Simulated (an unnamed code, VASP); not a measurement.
**PtSe2 (Sudovikovite) in two plane-wave programs**

One calculation is typed for both programs; each brings its own data sets. How far apart do they land? Of the first pair: The structure shown is the start of the unnamed-code relaxation below; VASP solves that cell, so the two are compared at the walk's first step.

Method: plane waves, with VASP 6.6.1 beside it; PBE with D3(BJ), in the unnamed code.

## Step 1: The structure

The structure is trigonal, space group P-3m1 (No. 164). Conventional cell: a = 3.772 Å, b = 3.772 Å, c = 4.867 Å, α = 90.00°, β = 90.00°, γ = 120.00°. Se has 3 Pt at 2.53 Å nearest. Nearest to Pt lie 6 Se at 2.53 Å. Farther neighbours and most contacts between anions are not listed.

## Step 2: unnamed code: relaxation, PBE with D3(BJ)

The unnamed code runs on its PAW soft_1 files.

The two programs are compared at the cell with which this relaxation starts, whose forces are those of its first step.

File input.yaml:

```yaml
crystal:
  lattice:
    - [3.7718652767, 0.0, 0.0]
    - [-1.8859326384, 3.2665311493, 0.0]
    - [0.0, 0.0, 4.8665340553]
  atoms:
    - { symbol: Se, position: [0.3333333333, 0.6666666667, 0.2656428091] }
    - { symbol: Se, position: [0.6666666667, 0.3333333333, 0.7343571909] }
    - { symbol: Pt, position: [0.0, 0.0, 0.0] }
kpoints:
  mp_grid: { grid: [15, 15, 10] }
hamiltonian:
  xc: pbe
  dispersion: d3bj
  pseudopotentials: { kind: paw, paw: { folder: soft_1 } }
scf:
  occupations: { method: methfessel_paxton, width: 0.2 }
output:
  forces: true
  stress: true
  eigenvalues: true
relax:
  adjacent_minimum: "off"
  f_tol: 0.001
  max_steps: 60
  cell: { stress_tol: 0.01, fix: [c, angles] }
```

Run with:

```
$ dft run input.yaml --threads 4 --pin off --max-ram 10240MiB --backend cpu --events-out ev --progress --plain --runs-dir out
```

Numbers of over 12 decimals in the logs are rounded to 6 here.

The program printed:

```text
Warning: crystal.symmetry: narrowed to the stabiliser of the fixed cell quantities (relax.cell.fix) — unitary ops 12 → 4. The narrowing is safe, since a smaller group never makes results wrong: the run goes on under it, on as many k-points as the starting group would need, or more. Excluded: 8 operations that would move a fixed cell quantity at a test strain (relax.cell.fix fixes c, alpha, beta, gamma). The cell can leave their symmetry as it relaxes.
Engine: dft, x86_64-unknown-linux-gnu
Pseudopotentials: kind: paw
Pseudopotential: Se, paw, valence charge 16, recommended cutoff 420 eV (normal), soft_1/Se.paw
Pseudopotential: Pt, paw, valence charge 18, recommended cutoff 420 eV (normal), soft_1/Pt.paw
Functional definition: PBE
  parameter kappa = 0.804
  parameter beta = 0.066725
  exchange = pbe_x(kappa = kappa, mu = beta*pi^2/3)
  correlation = pbe_c(beta = beta)
Crystal: 3 atoms, lattice volume = 59.960 Å³
Basis set: ecut = 420 eV, 1169 PW (Γ), exchange–correlation on 54×54×72 points (8 copies of the dense FFT grid, shifted against one another)
Bands: 30, of which v1, the nominal top of the filled ones, is band 25 counted from 1 (24 counted from 0)
Symmetry: 4 space group operations
k-points: 608 of 2250
Non-local potential: Se, projectors of the file, l = 0: 2, l = 1: 2, l = 2: 3, l = 3: 1
Non-local potential: Pt, projectors of the file, l = 0: 3, l = 1: 2, l = 2: 2, l = 3: 1
PAW form: soft (Blöchl's): semilocal exchange-correlation on the pseudo side does not see the compensation charge
PAW one-centre angular grid: Se, 590 points (default); XC on 64 Gauss nodes
PAW one-centre angular grid: Pt, 590 points (default); XC on 64 Gauss nodes
Initial density: superposition of atomic densities (chi_scale 0.1, normalization cell, long waves kept (reshape's long-wave potential 0.01 eV rms))
Initial wavefunctions: pseudopotential atomic-orbital guess
Functional: x = pbe(κ = 0.804, μ = 0.219515), c = pbe(β = 0.066725)
SCF iter   1: F=—  HF=-23465.588390 eV  |F-HF|=—  |Δ(HF+E_count)|=         —  Δρ=4.83e-2  dr2=6.86e-1  ethr=3.10e-3  ⟨swp⟩=5.0  Hψ=65992  notcnv=0
preconditioner: auto → Kerker (q_TF=auto, 2.647 Å⁻¹)  [metal: Δε(μ)=0.013 eV  Ē_g=9.987 eV  σ=0.200 eV  W_gap=0.06  n_scr=22 (ndim 8)  ℏωp=22.5 eV  f_vac=0.008  D(μ)=0.64/eV (n_scr^D=2)]
SCF iter   2: F=—  HF=-23465.486630 eV  |F-HF|=—  |Δ(HF+E_count)|=   1.02e-1  S|Δr|=    0.00e0  Δρ=2.48e-2  dr2=2.24e-1  ethr=1.37e-3  ⟨swp⟩=2.0  Hψ=25677  notcnv=0  defer=197
SCF iter   3: F=—  HF=-23465.449496 eV  |F-HF|=—  |Δ(HF+E_count)|=   3.71e-2  S|Δr|=    0.00e0  Δρ=8.36e-3  dr2=3.73e-2  ethr=4.49e-4  ⟨swp⟩=2.0  Hψ=20530  notcnv=0  defer=197
SCF iter   4: F=—  HF=-23465.443827 eV  |F-HF|=—  |Δ(HF+E_count)|=   5.67e-3  S|Δr|=    0.00e0  Δρ=1.61e-3  dr2=3.92e-3  ethr=7.46e-5  ⟨swp⟩=3.0  Hψ=35358  notcnv=0  defer=197
SCF iter   5: F=—  HF=-23465.443712 eV  |F-HF|=—  |Δ(HF+E_count)|=   1.15e-4  S|Δr|=    0.00e0  Δρ=8.28e-4  dr2=8.86e-4  ethr=7.84e-6  ⟨swp⟩=2.0  Hψ=30795  notcnv=0  defer=197
SCF iter   6: F=—  HF=-23465.443494 eV  |F-HF|=—  |Δ(HF+E_count)|=   2.18e-4  S|Δr|=    0.00e0  Δρ=3.08e-4  dr2=1.04e-4  ethr=1.77e-6  ⟨swp⟩=2.0  Hψ=30827  notcnv=0  defer=197
SCF iter   7: F=—  HF=-23465.443519 eV  |F-HF|=—  |Δ(HF+E_count)|=   2.48e-5  S|Δr|=    0.00e0  Δρ=7.93e-5  dr2=5.34e-6  ethr=2.09e-7  ⟨swp⟩=2.0  Hψ=24756  notcnv=0  defer=197
SCF iter   8: F=—  HF=-23465.443517 eV  |F-HF|=—  |Δ(HF+E_count)|=   1.38e-6  S|Δr|=    0.00e0  Δρ=3.52e-5  dr2=1.20e-6  ethr=1.07e-8  ⟨swp⟩=2.0  Hψ=31000  notcnv=0  defer=197
SCF iter   9: F=—  HF=-23465.443518 eV  |F-HF|=—  |Δ(HF+E_count)|=   5.46e-7  S|Δr|=    0.00e0  Δρ=1.33e-5  dr2=1.33e-7  ethr=2.40e-9  ⟨swp⟩=2.0  Hψ=24590  notcnv=0  defer=197
SCF iter  10: F=-23465.443518 eV  HF=-23465.443518 eV  |F-HF|=9.56e-9  |Δ(HF+E_count)|=   5.91e-8  S|Δr|=    0.00e0  Δρ=5.16e-6  dr2=1.45e-8  ethr=2.00e-10  ⟨swp⟩=5.8  Hψ=70873  notcnv=0
SCF 1 converged in 10 iterations: F = -23465.443518 eV  dr2 = 1.45e-8
  greatest PAW one-centre occupation: 1.000 electrons in one spin orbital (limit 2), on the Pt atom at site 2 (counted from 0), in its partial waves of l = 0
relax step   1: F+E_penalty+E_count = -23465.44351780 eV  Δ(F+E_penalty+E_count) = +0.000e0 eV  max|allowed force component| = 1.123e-1 eV/Å  Δτ_max = 0.0000 Å  P = -0.971 GPa  Ω = 59.960 Å³  fix = [c, alpha, beta, gamma]  reactions: c -1.148 GPa; alpha -0.000, beta +0.000, gamma -0.000 GPa/rad  (10 SCF iters, dr2 threshold 1.00e-7 eV, accepted)
[...]
relax step   3: F+E_penalty+E_count = -23465.44489296 eV  Δ(F+E_penalty+E_count) = -9.932e-4 eV  max|allowed force component| = 3.338e-3 eV/Å  Δτ_max = 0.0094 Å  P = -0.121 GPa  Ω = 59.742 Å³  energy of the carried Pulay correction = +5.757e-5 eV  fix = [c, alpha, beta, gamma]  reactions: c -0.437 GPa; alpha +0.000, beta -0.000, gamma +0.000 GPa/rad  (5 SCF iters, dr2 threshold 3.00e-7 eV, accepted)
[...]
relax step   4: F+E_penalty+E_count = -23465.44489001 eV  Δ(F+E_penalty+E_count) = +2.951e-6 eV  max|allowed force component| = 6.716e-5 eV/Å  Δτ_max = 0.0007 Å  P = -0.152 GPa  Ω = 59.771 Å³  energy of the carried Pulay correction = +4.989e-5 eV  fix = [c, alpha, beta, gamma]  reactions: c -0.438 GPa; alpha -0.000, beta +0.000, gamma +0.000 GPa/rad  (4 SCF iters, dr2 threshold 3.34e-9 eV, accepted)
[...]
relax step   5: F+E_penalty+E_count = -23465.44484137 eV  Δ(F+E_penalty+E_count) = +4.864e-5 eV  max|allowed force component| = 8.709e-5 eV/Å  Δτ_max = 0.0000 Å  P = -0.151 GPa  Ω = 59.771 Å³  fix = [c, alpha, beta, gamma]  reactions: c -0.440 GPa; alpha -0.000, beta +0.000, gamma -0.000 GPa/rad  stress off target by 6.45e-3 GPa on what of the cell is left free  SCF on the basis re-selected at this cell (its energy is not comparable with the rows above)  (5 SCF iters)
basis re-selected at this cell: Δ(F+E_penalty+E_count) = +4.864e-5 eV, ΔP = +0.001 GPa vs the last step (what re-selecting the basis moved, of the pressure what is left beyond the Pulay correction that the steps carried, after the strain that the cell walked since its last selection, with what the two solves' SCF thresholds leave and, on support functions, any second-order correction that the steps lacked; it is no m [...]
SCF converged after 5 iterations
Stability not checked: this state was not tested for a lower state beside it, because cold or Methfessel-Paxton smearing, or corrected tetrahedra, fill the levels in a way that the test cannot read (fill_not_monotonic; see scf.lower_state_search)
Free energy (F): -23465.444841 eV
Harris-Foulkes:  -23465.444841 eV  (|F-HF|=0.00e0)
Internal energy: -23465.445762 eV  (E = F + TS)
E sigma→0 (E₀):  -23465.445072 eV
Entropy (-TS):   0.000921 eV (0.307 meV/atom)
Fermi energy:    13.197482 eV
--- Per-component energies (eV) ---
  E_band       = -959.139471
  E_kinetic    = 817.800305
  E_local      = -6927.492845  (includes V_loc(G=0)·N_el)
  E_nonlocal   = -503.972590
  E_hartree    = 3401.381898
  E_xc         = -403.015836
  E_vxc        = -452.897612  (∫ρ·V_xc dr)
  E_paw        = -13744.663051  (= ΣΔE_a)
  E_vpaw       = -695.340929  (= ΣTr[D̂ρ^β])
  E_aug_tail   = 0.000384  (compensation charges beyond the density's cutoff)
  E_ewald      = -6104.023153
  E_disp       = -1.460874  (pairwise vdW)
  E_smearing   = 0.000921  (= −TS)
  E_closure    = 0.000000  (closes the sum)
  Σ components = -23465.444841   (vs F -23465.444841, Δ=0.00e0)
--- Forces (eV/Å), atoms counted from 1 ---
  atom   1  Se    -0.00000000     0.00000000     0.00008709
  atom   2  Se     0.00000000    -0.00000000    -0.00008709
  atom   3  Pt     0.00000000     0.00000000     0.00000000
  max |Σ_I F_I| component: 1.26e-29 eV/Å
--- Stress (GPa, compression-positive) ---
       -0.006448       0.000000      -0.000000
        0.000000      -0.006448       0.000000
       -0.000000       0.000000      -0.440421
  P = ⅓ Tr σ = -0.1511 GPa (-1.511 kbar)
--- Band table (eV; the first three rows and the last of 608) ---
  k-point 0: bands = [... 21 lower, 10.7119, 12.2027, 12.2027, 13.9402, 14.3142, 14.3142, 16.6156, 17.3034, ... 1 higher]
  k-point 1: bands = [... 21 lower, 10.7063, 12.1213, 12.1213, 13.6341, 14.4345, 14.4345, 16.7142, 17.6026, ... 1 higher]
  k-point 2: bands = [... 21 lower, 10.6823, 11.9328, 11.9328, 12.9505, 14.7332, 14.7332, 17.0134, 18.2490, ... 1 higher]
  k-point 607: bands = [... 21 lower, 9.4899, 10.0300, 10.1090, 10.3211, 14.0974, 15.5042, 18.0178, 18.9442, ... 1 higher]
--- Relaxed structure (4 steps of the walk, 4 accepted, 1 SCFs on fresh bases) ---
  F+E_penalty+E_count = -23465.44484137 eV   max|allowed force component| = 8.709e-5 eV/Å   (the final SCF, on the basis selected at the relaxed cell)
  cell:  # Å, volume = 59.7712 Å³
    - [3.765917, 2.8821973571114413e-11, 0]
    - [-1.882959, 3.261380, 0]
    - [0, 0, 4.8665340553]
  atoms:
    - { symbol: Se, position: [0.333333, 0.666667, 0.264197] }
    - { symbol: Se, position: [0.666667, 0.333333, 0.735803] }
    - { symbol: Pt, position: [0, 0, 0] }
```

Run time: 2.5 min. Hardware: 4 threads of Intel Xeon at 2.50GHz (Skylake/Cascade Lake), shared host; peak memory 1.1 GiB.

The column dr2 measures how far the density is from self-consistency, as an energy; F and HF (Harris–Foulkes) agree once it is small.

## Step 3: VASP: single point, PBE with D3(BJ), start cell, pair 1

The same cell, functional, mesh and smearing now go to VASP, with its own data sets.

Lines of VASP's logs that name or quote its potential files are left out.

File INCAR:

```
SYSTEM = PtSe2
PREC = Accurate
ENCUT = 400
EDIFF = 1E-06
NELM = 120
ISMEAR = 1
SIGMA = 0.2
LREAL = .FALSE.
ALGO = Normal
GGA = PE
IVDW = 12
NBANDS = 17
LASPH = .TRUE.
LORBIT = 11
LWAVE = .FALSE.
LCHARG = .FALSE.
ISIF = 2
GGA_COMPAT = .FALSE.
KPAR = 2
```

File POSCAR:

```
PtSe2
1.0
    3.7718650000      0.0000000000      0.0000000000
   -1.8859330000      3.2665310000      0.0000000000
    0.0000000000      0.0000000000      4.8665340000
Se Pt
2 1
Direct
    0.3333333707      0.6666665646      0.2656428579
    0.6666668944      0.3333334354      0.7343571421
    0.0000000000      0.0000000000      0.0000000000
```

File KPOINTS:

```
Automatic mesh
0
Gamma
15 15 10
0 0 0
```

The projector-augmented-wave data sets are Se and Pt (PBE family, release 64).

Run with:

```
$ mpirun -np 2 vasp_std
```

The program printed:

```text
[banner, memory and clock lines left out]
running    2 mpi-ranks, on    1 nodes
 distrk:  each k-point on    1 cores,    2 groups
 distr:  one band on    1 cores,    1 groups

 POSCAR found type information on POSCAR SePt
 POSCAR found :  2 types and       3 ions
 LDA part: xc-table for (Slater+PW92), standard interpolation
 POSCAR, INCAR and KPOINTS ok, starting setup
 FFT: planning ... GRIDC
 FFT: planning ... GRID_SOFT
 FFT: planning ... GRID
 WAVECAR not read
 entering main loop
       N       E                     dE             d eps       ncg     rms          rms(c)
DAV:   1     0.908613746002E+02    0.90861E+02   -0.87010E+03  8404   0.912E+02
DAV:   2    -0.112894925744E+02   -0.10215E+03   -0.99348E+02 10328   0.196E+02
DAV:   3    -0.149143929399E+02   -0.36249E+01   -0.36058E+01  9678   0.380E+01
DAV:   4    -0.149381257542E+02   -0.23733E-01   -0.23725E-01 10673   0.337E+00
DAV:   5    -0.149383744671E+02   -0.24871E-03   -0.24870E-03 10038   0.321E-01    0.119E+01
DAV:   6    -0.144425323753E+02    0.49584E+00   -0.45395E+00  8226   0.193E+01    0.770E+00
DAV:   7    -0.142223700700E+02    0.22016E+00   -0.86402E-01  8221   0.924E+00    0.375E+00
DAV:   8    -0.142096134716E+02    0.12757E-01   -0.57220E-02  8959   0.163E+00    0.834E-01
DAV:   9    -0.142070651251E+02    0.25483E-02   -0.79381E-03  9423   0.877E-01    0.194E-01
DAV:  10    -0.142072015106E+02   -0.13639E-03   -0.12554E-03  9502   0.221E-01    0.379E-02
DAV:  11    -0.142072055591E+02   -0.40485E-05   -0.46415E-05 10566   0.568E-02    0.255E-02
DAV:  12    -0.142072065992E+02   -0.10401E-05   -0.67035E-06  8771   0.190E-02    0.487E-03
DAV:  13    -0.142072067469E+02   -0.14776E-06   -0.87884E-07  7341   0.591E-03
   1 F= -.15663377E+02 E0= -.15663696E+02  d E =0.958406E-03
```

OUTCAR, selected parts (step 3):

```text
ion  position               nearest neighbor table
   1  0.333  0.667  0.266-   3 2.53   3 2.53   3 2.53
   2  0.667  0.333  0.734-   3 2.53   3 2.53   3 2.53
   3  0.000  0.000  0.000-   1 2.53   2 2.53   1 2.53   2 2.53   2 2.53   1 2.53

  LATTYP: Found a hexagonal cell.
 ALAT       =     3.7718650000
 C/A-ratio  =     1.2902195598

 Subroutine GETGRP returns: Found 12 space group operations
 (whereof 12 operations were pure point group operations)

The static configuration has the point symmetry D_3d.

 Found    238 irreducible k-points:

   k-points           NKPTS =    238   k-points in BZ     NKDIM =    238   number of bands    NBANDS=     17

   dimension x,y,z NGX =    28 NGY =   28 NGZ =   32
   dimension x,y,z NGXF=    56 NGYF=   56 NGZF=   64

   ENCUT  =  400.0 eV  29.40 Ry    5.42 a.u.   6.15  6.15  7.94*2*pi/ulx,y,z

   NELECT =      22.0000    total number of electrons

 k-points in reciprocal lattice and weights: Automatic mesh
   0.00000000  0.00000000  0.00000000       0.000
   0.06666667  0.00000000  0.00000000       0.003
   0.13333333 -0.00000000  0.00000000       0.003
   0.20000000  0.00000000  0.00000000       0.003
   0.26666667 -0.00000000  0.00000000       0.003
   0.33333333  0.00000000  0.00000000       0.003
   0.40000000  0.00000000  0.00000000       0.003
   0.46666667  0.00000000  0.00000000       0.003
   0.06666667  0.06666667  0.00000000       0.003
[...]
0.33333333  0.26666667  0.50000000       0.005
   0.33333333  0.33333333  0.50000000       0.001

 average (electrostatic) potential at core
       1 -52.6745       2 -52.6745       3 -68.4074

 E-fermi :   6.5738

 k-point     1 :       0.0000    0.0000    0.0000
  band No.  band energies     occupation
    ...
      6       2.8390      2.00000
      7       2.8390      2.00000
      8       4.1115      2.00000
      9       5.6087      2.00000
     10       5.6087      2.00000
     11       7.3395     -0.00000
     12       7.6644     -0.00000
     13       7.6644     -0.00000
     14      10.0144     -0.00000
     15      10.6527      0.00000
    ...

 k-point     2 :       0.0667    0.0000    0.0000
  band No.  band energies     occupation
    ...
      6       2.7770      2.00000
      7       2.8041      2.00000
      8       4.0133      2.00000
      9       5.3800      2.00000
     10       5.5327      2.00000
     11       6.8819     -0.05163
     12       7.7259     -0.00000
     13       7.9717     -0.00000
     14      10.3408     -0.00000
     15      10.9496      0.00000
    ...

 k-point     3 :       0.1333   -0.0000    0.0000
  band No.  band energies     occupation
    ...
      7       2.7147      2.00000
      8       3.7164      2.00000
      9       4.9712      2.00000
     10       5.3156      2.00000
     11       6.2752      2.05593
     12       7.9004     -0.00000
     13       8.1910     -0.00000
     14      11.0459      0.00000
     15      11.6507      0.00000
     16      13.3855      0.00000
    ...

 Edisp (eV)   -1.45617

  Total      -0.34644    -0.34644    -0.44856     0.00000    -0.00000    -0.00000
  in kB      -9.25712    -9.25712   -11.98596     0.00000    -0.00000    -0.00000
  external pressure =      -10.17 kB  Pullay stress =        0.00 kB

  energy-cutoff  :      400.00
  volume of cell :       59.96
      direct lattice vectors                 reciprocal lattice vectors
     3.771865000  0.000000000  0.000000000     0.265120835  0.153067622  0.000000000
    -1.885933000  3.266531000  0.000000000     0.000000000  0.306135163  0.000000000
     0.000000000  0.000000000  4.866534000     0.000000000  0.000000000  0.205485054

 POSITION                                       TOTAL-FORCE (eV/Angst)
 -----------------------------------------------------------------------------------
      0.00000      2.17769      1.29276        -0.000000     -0.000000     -0.106725
      1.88593      1.08884      3.57377         0.000000      0.000000      0.106725
      0.00000      0.00000      0.00000         0.000000     -0.000000      0.000000
 -----------------------------------------------------------------------------------
    total drift:                               -0.000314     -0.000000     -0.000000

  FREE ENERGIE OF THE ION-ELECTRON SYSTEM (eV)
  ---------------------------------------------------
  free  energy   TOTEN  =       -15.6633770218 eV

  energy  without entropy=      -15.6643354282  energy(sigma->0) =      -15.66369649

 total charge
# of ion       s       p       d       tot
------------------------------------------
    1        1.489   2.213   0.068   3.770
    2        1.489   2.213   0.068   3.770
    3        0.669   0.662   8.020   9.351
--------------------------------------------------
tot          3.647   5.088   8.156  16.890

[... 3 further parts left out ...]
```

The run ends at a pressure of -1.02 GPa, with forces up to 0.11 eV/Å.

## Step 4: Comparison

Known differences besides the potentials themselves: the data sets hold 50 valence electrons in the unnamed code (on its PAW soft_1 files) and 22 in VASP; the cutoff is 420 eV in the unnamed code and 400 eV in VASP. Total energies have different zeros and are not compared.

Forces (eV/Å; atoms numbered as in POSCAR):

```
atom       unnamed x, y, z          VASP x, y, z
 Se1  0.000, 0.000, -0.112  0.000, 0.000, -0.107
 Se2   0.000, 0.000, 0.112   0.000, 0.000, 0.107
 Pt3   0.000, 0.000, 0.000   0.000, 0.000, 0.000
```

The forces differ by 2.6 meV/Å r.m.s., which is 5.2 % of the r.m.s. force of 0.050 eV/Å (both taken over all components).

## Step 5: unnamed code: relaxation, PBE with D3(BJ)

This run makes the geometry at which the two programs are then compared. The cell compared in this pair holds 59.77 Å³, against 59.96 Å³ for the pair before.

The structure compared here is the end of the unnamed-code relaxation.

This is the run of step 2 again, met here at its other cell.

[end of part 1 of 2]

[Lines on the potential files, build, host, timing and source positions are cut from VASP's logs without a mark.]

[Logs are printed without paths, hosts, clocks, repeated set-up lines and the standing remarks that a program may print on its own settings, such as how far it seeks lower states.]

[Hosts, paths, dates, database ids (printed as entryN), source tags and the programs' standing remarks are cut or masked in the printed files.]

[VASP runs that did not converge can be left out without a line of their own.]
